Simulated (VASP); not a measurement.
# Core-hole spectrum of SrHI, part 4 of 5

Aim: an X-ray absorption edge of SrHI by the supercell core-hole method. The cell has space group P4/nmm. The start is a cell from a database of measured crystal structures.

VASP 6.6.1, plane waves and PAW; the level of theory is named at each step.

So far. Step 2 (Relaxation): At r2SCAN, with these data sets, the largest force is down to 0.0032 eV/Å. Step 4 (L2,3 edge, Wyckoff site I c, full hole): The smoothed xx curve reaches a tenth of its top at about 4576 eV.

## Step 5: L2,3 edge, Wyckoff site I c, half hole

This step: supercell core-hole method, LDA, half hole; plane waves and PAW (I, I, Sr_sv, H) (VASP 6.6.1).

Half an electron is taken from the core level (CLZ = 0.5) and none is added to the valence: the transition-potential approximation. NBANDS covers the range above the edge. The first density still holds the charge taken from the core, which is what the BRMIX lines of the log report.

The input, INCAR:

```
SYSTEM = SrHI
PREC = Accurate
ENCUT = 400
EDIFF = 1E-06
NELM = 100
ISMEAR = 0
SIGMA = 0.05
LREAL = Auto
ALGO = Normal
GGA = CA
NBANDS = 440
LWAVE = .FALSE.
LCHARG = .FALSE.
ICORELEVEL = 2
CLNT = 1
CLN = 2
CLL = 1
CLZ = 0.5
CH_LSPEC = .TRUE.
CH_NEDOS = 1500
CH_SIGMA = 0.5
NELECT = 144
```

The input, POSCAR:

```
SrHI
1.0
    8.7420000000      0.0000000000      0.0000000000
    0.0000000000      8.7420000000      0.0000000000
    0.0000000000      0.0000000000      8.4500000000
I I Sr H
1 7 8 8
Direct
    0.0000000000      0.2500000000      0.6727859425
    0.0000000000      0.7500000000      0.6727859425
    0.5000000000      0.2500000000      0.6727859425
    0.5000000000      0.7500000000      0.6727859425
    0.2500000000      0.0000000000      0.3272140575
    0.2500000000      0.5000000000      0.3272140575
    0.7500000000      0.0000000000      0.3272140575
    0.7500000000      0.5000000000      0.3272140575
    0.0000000000      0.2500000000      0.1521436909
    0.0000000000      0.7500000000      0.1521436909
    0.5000000000      0.2500000000      0.1521436909
    0.5000000000      0.7500000000      0.1521436909
    0.2500000000      0.0000000000      0.8478563091
    0.2500000000      0.5000000000      0.8478563091
    0.7500000000      0.0000000000      0.8478563091
    0.7500000000      0.5000000000      0.8478563091
    0.0000000000      0.0000000000      0.0000000000
    0.0000000000      0.5000000000      0.0000000000
    0.5000000000      0.0000000000      0.0000000000
    0.5000000000      0.5000000000      0.0000000000
    0.2500000000      0.2500000000      0.0000000000
    0.2500000000      0.7500000000      0.0000000000
    0.7500000000      0.2500000000      0.0000000000
    0.7500000000      0.7500000000      0.0000000000
```

The input, KPOINTS:

```
Automatic mesh
0
Gamma
2 2 3
0 0 0
```

PAW data sets: I, I, Sr_sv and H (PBE family, release 64).

Started as:

```console
> mpirun -np 8 vasp_std
```

The log of the run:

```text
[... set-up lines as in an earlier step ...]
 entering main loop
       N       E                     dE             d eps       ncg     rms          rms(c)
DAV:   1     0.913931690126E+03    0.91393E+03   -0.35291E+04  5280   0.229E+02
DAV:   2     0.332123051875E+02   -0.88072E+03   -0.82106E+03  6232   0.895E+01
DAV:   3    -0.291941406301E+02   -0.62406E+02   -0.60577E+02  7024   0.201E+01
DAV:   4    -0.319866913141E+02   -0.27926E+01   -0.27644E+01  7784   0.326E+00
DAV:   5    -0.320779282597E+02   -0.91237E-01   -0.91228E-01  6368   0.448E-01BRMIX: very serious problems
 the old and the new charge density differ
 old charge density:   144.50000 new  144.00000
    0.787E+01
DAV:   6    -0.279639821487E+02    0.41139E+01   -0.17565E-01  6032   0.109E+00    0.397E+01
DAV:   7    -0.266929281610E+02    0.12711E+01   -0.62267E-01  6080   0.119E+00    0.132E+01
DAV:   8    -0.267808908893E+02   -0.87963E-01   -0.35766E-01  6080   0.481E-01    0.591E+00
DAV:   9    -0.267196652028E+02    0.61226E-01   -0.17447E-02  5840   0.233E-01    0.152E+00
DAV:  10    -0.267189027750E+02    0.76243E-03   -0.14640E-02  6440   0.859E-02    0.761E-01
DAV:  11    -0.267189567978E+02   -0.54023E-04   -0.62437E-04  6224   0.200E-02    0.418E-01
DAV:  12    -0.267188245775E+02    0.13222E-03   -0.50923E-05  6040   0.124E-02    0.143E-01
DAV:  13    -0.267188150346E+02    0.95430E-05   -0.23105E-05  6368   0.431E-03    0.811E-02
DAV:  14    -0.267188142163E+02    0.81827E-06   -0.48637E-06  6984   0.201E-03
   1 F= -.26718814E+02 E0= -.26718814E+02  d E =-.248366E-11
 Starting Core_Hole_Spec
 Ending Core_Hole_Spec
```

Elapsed: 7.6 min, on 8 MPI ranks of Intel Xeon Platinum 8488C (Sapphire Rapids), shared host; peak memory 1.9 GiB.

OUTCAR, selected parts (step 5):

```text
NELECT = 144

 the core state eigenenergies are
   1-  1s -33118.4454  2s  -5182.7334  2p  -4669.0415  3s  -1059.5756  3p   -891.2990
       3d   -640.9534  4s   -185.1683  4p   -131.1764  4d    -51.7178
   2-  1s -32967.8440  2s  -5086.0461  2p  -4563.4616  3s  -1019.7613  3p   -850.5060
       3d   -597.2421  4s   -172.1167  4p   -119.1066  4d    -41.8842
   3-  1s -32967.8440  2s  -5086.0461  2p  -4563.4616  3s  -1019.7613  3p   -850.5060
       3d   -597.2421  4s   -172.1167  4p   -119.1066  4d    -41.8842
   4-  1s -32967.7176  2s  -5085.9195  2p  -4563.3350  3s  -1019.6343  3p   -850.3790
       3d   -597.1151  4s   -171.9893  4p   -118.9791  4d    -41.7565
   5-  1s -32967.7661  2s  -5085.9686  2p  -4563.3840  3s  -1019.6841  3p   -850.4288
       3d   -597.1649  4s   -172.0401  4p   -119.0300  4d    -41.8078
   6-  1s -32967.7661  2s  -5085.9686  2p  -4563.3840  3s  -1019.6841  3p   -850.4288
       3d   -597.1649  4s   -172.0401  4p   -119.0300  4d    -41.8078
   7-  1s -32967.7661  2s  -5085.9686  2p  -4563.3840  3s  -1019.6841  3p   -850.4288
       3d   -597.1649  4s   -172.0401  4p   -119.0300  4d    -41.8078
   8-  1s -32967.7661  2s  -5085.9686  2p  -4563.3840  3s  -1019.6841  3p   -850.4288
       3d   -597.1649  4s   -172.0401  4p   -119.0300  4d    -41.8078
   9-  1s -15926.5677  2s  -2149.1251  2p  -1908.5172  3s   -325.1273  3p   -247.4973
       3d   -119.3934
  10-  1s -15926.5225  2s  -2149.0787  2p  -1908.4710  3s   -325.0779  3p   -247.4479
       3d   -119.3440
  11-  1s -15926.5225  2s  -2149.0787  2p  -1908.4710  3s   -325.0779  3p   -247.4479
       3d   -119.3440
  12-  1s -15926.4961  2s  -2149.0524  2p  -1908.4447  3s   -325.0516  3p   -247.4216
       3d   -119.3177
  13-  1s -15926.6688  2s  -2149.2245  2p  -1908.6169  3s   -325.2236  3p   -247.5935
[...]
23-
  24-

 E-fermi :   1.7912

 k-point     1 :       0.0000    0.0000    0.0000
  band No.  band energies     occupation
    ...
     68       0.9052      2.00000
     69       1.1784      2.00000
     70       1.3030      2.00000
     71       1.3030      2.00000
     72       1.3314      2.00000
     73       4.6283      0.00000
     74       4.6400      0.00000
     75       5.0416      0.00000
     76       5.1973      0.00000
     77       5.4109      0.00000
    ...

  Total      -16.4825416    -16.4825416    -12.5598647      0.0000000      0.0000000      0.0000000
  in kB      -40.8937041    -40.8937041    -31.1614193      0.0000000      0.0000000      0.0000000
  external PRESSURE =     -37.6496091 kB  Pullay stress =       0.0000000 kB

 POSITION                                       TOTAL-FORCE (eV/Angst)
 -----------------------------------------------------------------------------------
      0.00000      2.18550      5.68504        -0.000000      0.000000     -0.099027
      0.00000      6.55650      5.68504        -0.000000      0.000000      0.131162
      4.37100      2.18550      5.68504        -0.000000      0.000000      0.131162
      4.37100      6.55650      5.68504        -0.000000      0.000000      0.161900
      2.18550      0.00000      2.76496        -0.038987      0.038987     -0.127389
      2.18550      4.37100      2.76496        -0.038987     -0.038987     -0.127389
      6.55650      0.00000      2.76496         0.038987      0.038987     -0.127389
      6.55650      4.37100      2.76496         0.038987     -0.038987     -0.127389
      0.00000      2.18550      1.28561        -0.000000      0.000000      0.126711
      0.00000      6.55650      1.28561        -0.000000      0.000000      0.018325
      4.37100      2.18550      1.28561        -0.000000      0.000000      0.018325
      4.37100      6.55650      1.28561        -0.000000      0.000000     -0.010300
      2.18550      0.00000      7.16439         0.232991     -0.232991      0.130630
      2.18550      4.37100      7.16439         0.232991      0.232991      0.130630
      6.55650      0.00000      7.16439        -0.232991     -0.232991      0.130630
      6.55650      4.37100      7.16439        -0.232991      0.232991      0.130630
      0.00000      0.00000      0.00000        -0.000000      0.094102     -0.105434
      0.00000      4.37100      0.00000        -0.000000     -0.094102     -0.105434
      4.37100      0.00000      0.00000        -0.000000      0.009048     -0.017371
      4.37100      4.37100      0.00000        -0.000000     -0.009048     -0.017371
      2.18550      2.18550      0.00000        -0.094102      0.000000     -0.105434
      2.18550      6.55650      0.00000        -0.009048      0.000000     -0.017371
      6.55650      2.18550      0.00000         0.094102      0.000000     -0.105434
      6.55650      6.55650      0.00000         0.009048      0.000000     -0.017371
 -----------------------------------------------------------------------------------
    total drift:                                0.000000      0.000000     -0.000298

  FREE ENERGIE OF THE ION-ELECTRON SYSTEM (eV)
  ---------------------------------------------------
  free  energy   TOTEN  =       -26.7188142163 eV

  energy  without entropy=      -26.7188142163  energy(sigma->0) =      -26.71881422

[... 9 parts as in an earlier step ...]

[... 6 further parts left out ...]
```

Numbers from this step:

* free energy (TOTEN): -26.72 eV
* Fermi energy: 1.791 eV

Smoothed further by a Gaussian, to a width of roughly 2 to 2.4 eV in all; heights scale with one over the cell volume; the energy axis is the program's own, and the fall at its high end is where NBANDS ends. Imaginary dielectric function times 10^5 against photon energy; read off at these points:

```csv
photon energy (eV),xx,zz
4574.0,9.4e-5,7.0e-5
4575.0,0.00139,0.00111
4576.0,0.0133,0.0119
4577.0,0.0518,0.0483
4578.0,0.105,0.0963
4579.0,0.140,0.130
4580.0,0.149,0.153
4581.0,0.167,0.185
4582.0,0.223,0.233
4583.0,0.277,0.274
4584.0,0.292,0.308
4585.0,0.315,0.338
4586.0,0.349,0.331
4587.0,0.346,0.302
4588.0,0.335,0.321
4589.0,0.363,0.351
4590.0,0.397,0.383
4590.6,0.404,0.417
4591.0,0.398,0.430
4591.3,0.387,0.431
4592.0,0.343,0.394
4593.0,0.284,0.315
4594.0,0.263,0.283
4595.0,0.280,0.294
4596.0,0.347,0.304
4597.0,0.409,0.353
4597.4,0.418,0.377
4597.7,0.415,0.384
4598.0,0.403,0.377
4599.0,0.330,0.312
4600.0,0.284,0.303
4601.0,0.332,0.351
4602.0,0.400,0.378
4602.4,0.407,0.381
4603.0,0.396,0.380
4604.0,0.361,0.364
4605.0,0.301,0.325
4606.0,0.245,0.289
4607.0,0.213,0.264
4608.0,0.131,0.161
4609.0,0.0385,0.0461
4610.0,0.00422,0.00490
4611.0,1.8e-4,2.1e-4
4612.0,2.9e-6,2.9e-6
```

The smoothed xx curve reaches a tenth of its top at about 4577 eV.

## Step 6: L2,3 edge, Wyckoff site I c, no hole

This step: supercell core-hole method, LDA, no hole; plane waves and PAW (I, I, Sr_sv, H) (VASP 6.6.1).

With CLZ = 0 the final states feel no hole, which shows what the hole does. NBANDS covers the range above the edge.

INCAR, as its differences from that of step 5:

```diff
@@ -17,3 +17,3 @@
 CLL = 1
-CLZ = 0.5
+CLZ = 0
 CH_LSPEC = .TRUE.
@@ -21,2 +21 @@
 CH_SIGMA = 0.5
-NELECT = 144
```

POSCAR is that of step 5.

KPOINTS is that of step 5.

Started as:

```console
> mpirun -np 8 vasp_std
```

The log of the run:

```text
[... set-up lines as in an earlier step ...]
 entering main loop
       N       E                     dE             d eps       ncg     rms          rms(c)
DAV:   1     0.846157355172E+03    0.84616E+03   -0.35249E+04  5280   0.229E+02
DAV:   2    -0.277765611969E+02   -0.87393E+03   -0.81511E+03  6256   0.894E+01
DAV:   3    -0.894248640286E+02   -0.61648E+02   -0.59824E+02  7032   0.199E+01
DAV:   4    -0.919705993644E+02   -0.25457E+01   -0.25230E+01  7608   0.312E+00
DAV:   5    -0.920582066869E+02   -0.87607E-01   -0.87598E-01  6424   0.443E-01    0.466E+01
DAV:   6    -0.883492981687E+02    0.37089E+01   -0.75844E-02  6152   0.102E+00    0.288E+01
DAV:   7    -0.872927592069E+02    0.10565E+01   -0.44336E-01  6232   0.141E+00    0.278E+00
DAV:   8    -0.872386027658E+02    0.54156E-01   -0.49598E-01  5960   0.521E-01    0.175E+00
DAV:   9    -0.872400395081E+02   -0.14367E-02   -0.20516E-02  6480   0.946E-02    0.785E-01
DAV:  10    -0.872401784045E+02   -0.13890E-03   -0.31073E-04  6336   0.217E-02    0.285E-01
DAV:  11    -0.872402485697E+02   -0.70165E-04   -0.13657E-04  6232   0.165E-02    0.835E-02
DAV:  12    -0.872402418649E+02    0.67048E-05   -0.52166E-05  6288   0.602E-03    0.481E-02
DAV:  13    -0.872402445764E+02   -0.27115E-05   -0.44435E-06  6224   0.179E-03    0.155E-02
DAV:  14    -0.872402449177E+02   -0.34127E-06   -0.41043E-07  5960   0.626E-04
   1 F= -.87240245E+02 E0= -.87240245E+02  d E =-.277445E-15
 Starting Core_Hole_Spec
 Ending Core_Hole_Spec
```

Wall time 7.3 min (8 MPI ranks); peak memory 2 GiB; 58 min of CPU time.

Parts of OUTCAR (step 6):

```text
   NELECT =     144.0000    total number of electrons

 the core state eigenenergies are
   1-  1s -32967.8362  2s  -5086.0425  2p  -4563.4574  3s  -1019.7633  3p   -850.5080
       3d   -597.2435  4s   -172.1285  4p   -119.1195  4d    -41.9002
   2-  1s -32967.8362  2s  -5086.0425  2p  -4563.4574  3s  -1019.7633  3p   -850.5080
       3d   -597.2435  4s   -172.1285  4p   -119.1195  4d    -41.9002
   3-  1s -32967.8362  2s  -5086.0425  2p  -4563.4574  3s  -1019.7633  3p   -850.5080
       3d   -597.2435  4s   -172.1285  4p   -119.1195  4d    -41.9002
   4-  1s -32967.8362  2s  -5086.0425  2p  -4563.4574  3s  -1019.7633  3p   -850.5080
       3d   -597.2435  4s   -172.1285  4p   -119.1195  4d    -41.9002
   5-  1s -32967.8362  2s  -5086.0425  2p  -4563.4574  3s  -1019.7633  3p   -850.5080
       3d   -597.2435  4s   -172.1285  4p   -119.1195  4d    -41.9002
   6-  1s -32967.8362  2s  -5086.0425  2p  -4563.4574  3s  -1019.7633  3p   -850.5080
       3d   -597.2435  4s   -172.1285  4p   -119.1195  4d    -41.9002
   7-  1s -32967.8362  2s  -5086.0425  2p  -4563.4574  3s  -1019.7633  3p   -850.5080
       3d   -597.2435  4s   -172.1285  4p   -119.1195  4d    -41.9002
   8-  1s -32967.8362  2s  -5086.0425  2p  -4563.4574  3s  -1019.7633  3p   -850.5080
       3d   -597.2435  4s   -172.1285  4p   -119.1195  4d    -41.9002
   9-  1s -15926.6062  2s  -2149.1654  2p  -1908.5572  3s   -325.1718  3p   -247.5419
       3d   -119.4379
  10-  1s -15926.6062  2s  -2149.1654  2p  -1908.5572  3s   -325.1718  3p   -247.5419
       3d   -119.4379
  11-  1s -15926.6062  2s  -2149.1654  2p  -1908.5572  3s   -325.1718  3p   -247.5419
       3d   -119.4379
  12-  1s -15926.6062  2s  -2149.1654  2p  -1908.5572  3s   -325.1718  3p   -247.5419
       3d   -119.4379
  13-  1s -15926.6062  2s  -2149.1654  2p  -1908.5572  3s   -325.1718  3p   -247.5419
[...]
23-
  24-

 E-fermi :   1.8475

 k-point     1 :       0.0000    0.0000    0.0000
  band No.  band energies     occupation
    ...
     68       0.8724      2.00000
     69       1.2721      2.00000
     70       1.2721      2.00000
     71       1.2721      2.00000
     72       1.2721      2.00000
     73       4.6408      0.00000
     74       4.6408      0.00000
     75       5.0447      0.00000
     76       5.2195      0.00000
     77       5.4338      0.00000
    ...

  Total      -13.5965035    -13.5965035     -9.3148305      0.0000000      0.0000000      0.0000000
  in kB      -33.7333528    -33.7333528    -23.1103874      0.0000000      0.0000000      0.0000000
  external PRESSURE =     -30.1923643 kB  Pullay stress =       0.0000000 kB

 POSITION                                       TOTAL-FORCE (eV/Angst)
 -----------------------------------------------------------------------------------
      0.00000      2.18550      5.68504        -0.000000     -0.000000      0.145040
      0.00000      6.55650      5.68504        -0.000000      0.000000      0.145039
      4.37100      2.18550      5.68504        -0.000000      0.000000      0.145039
      4.37100      6.55650      5.68504        -0.000000      0.000000      0.145039
      2.18550      0.00000      2.76496         0.000000     -0.000000     -0.145039
      2.18550      4.37100      2.76496         0.000000      0.000000     -0.145039
      6.55650      0.00000      2.76496        -0.000000     -0.000000     -0.145039
      6.55650      4.37100      2.76496        -0.000000      0.000000     -0.145039
      0.00000      2.18550      1.28561        -0.000000      0.000000     -0.019671
      0.00000      6.55650      1.28561        -0.000000      0.000000     -0.019671
      4.37100      2.18550      1.28561        -0.000000      0.000000     -0.019671
      4.37100      6.55650      1.28561        -0.000000      0.000000     -0.019671
      2.18550      0.00000      7.16439         0.000000     -0.000000      0.019671
      2.18550      4.37100      7.16439         0.000000      0.000000      0.019671
      6.55650      0.00000      7.16439        -0.000000     -0.000000      0.019671
      6.55650      4.37100      7.16439        -0.000000      0.000000      0.019671
      0.00000      0.00000      0.00000        -0.000000      0.000000      0.000000
      0.00000      4.37100      0.00000        -0.000000     -0.000000      0.000000
      4.37100      0.00000      0.00000        -0.000000      0.000000      0.000000
      4.37100      4.37100      0.00000        -0.000000     -0.000000      0.000000
      2.18550      2.18550      0.00000        -0.000000     -0.000000      0.000000
      2.18550      6.55650      0.00000        -0.000000     -0.000000      0.000000
      6.55650      2.18550      0.00000         0.000000     -0.000000      0.000000
      6.55650      6.55650      0.00000         0.000000     -0.000000      0.000000
 -----------------------------------------------------------------------------------
    total drift:                                0.000000      0.000000     -0.000001

  FREE ENERGIE OF THE ION-ELECTRON SYSTEM (eV)
  ---------------------------------------------------
  free  energy   TOTEN  =       -87.2402449177 eV

  energy  without entropy=      -87.2402449177  energy(sigma->0) =      -87.24024492

[... 9 parts as in an earlier step ...]

[... 6 further parts left out ...]
```

Numbers from this step:

```
free energy (TOTEN) : -87.2402 eV
Fermi energy        : 1.847 eV
pressure            : -3.019 GPa
```

Smoothed further by a Gaussian, to a width of roughly 2 to 2.4 eV in all; heights scale with one over the cell volume; the energy axis is the program's own, and the fall at its high end is where NBANDS ends. Table of imaginary dielectric function times 10^5 by photon energy; read off at these points:

```csv
photon energy (eV),xx,zz
4574.0,1.8e-5,9.7e-6
4575.0,4.5e-4,3.3e-4
4576.0,0.00451,0.00384
4577.0,0.0185,0.0171
4578.0,0.0392,0.0373
4579.0,0.0569,0.0544
4580.0,0.0650,0.0658
4581.0,0.0696,0.0755
4582.0,0.0884,0.0921
4583.0,0.116,0.110
4584.0,0.133,0.130
4585.0,0.141,0.157
4586.0,0.159,0.176
4587.0,0.189,0.175
4588.0,0.190,0.172
4589.0,0.198,0.184
4590.0,0.221,0.203
4591.0,0.230,0.237
4592.0,0.266,0.280
4592.4,0.276,0.288
4593.0,0.269,0.281
4594.0,0.221,0.241
4595.0,0.179,0.211
4596.0,0.178,0.197
4597.0,0.230,0.215
4598.0,0.316,0.283
4598.5,0.338,0.301
4599.0,0.334,0.295
4600.0,0.279,0.261
4601.0,0.237,0.252
4602.0,0.261,0.274
4603.0,0.324,0.319
4604.0,0.373,0.346
4605.0,0.395,0.365
4605.4,0.383,0.364
4606.0,0.343,0.349
4607.0,0.265,0.304
4608.0,0.156,0.197
4609.0,0.0450,0.0621
4610.0,0.00506,0.00759
4611.0,2.2e-4,3.5e-4
4612.0,3.2e-6,4.9e-6
```

The smoothed xx curve reaches a tenth of its top at about 4578 eV.

[end of part 4 of 5]

[Lines on the potential files, build, host, timing and source positions are cut from VASP's logs without a mark.]

[Logs are printed without paths, hosts, clocks, repeated set-up lines and the standing remarks that a program may print on its own settings, such as how far it seeks lower states.]

[Hosts, paths, dates, database ids (printed as entryN), source tags and the programs' standing remarks are cut or masked in the printed files.]
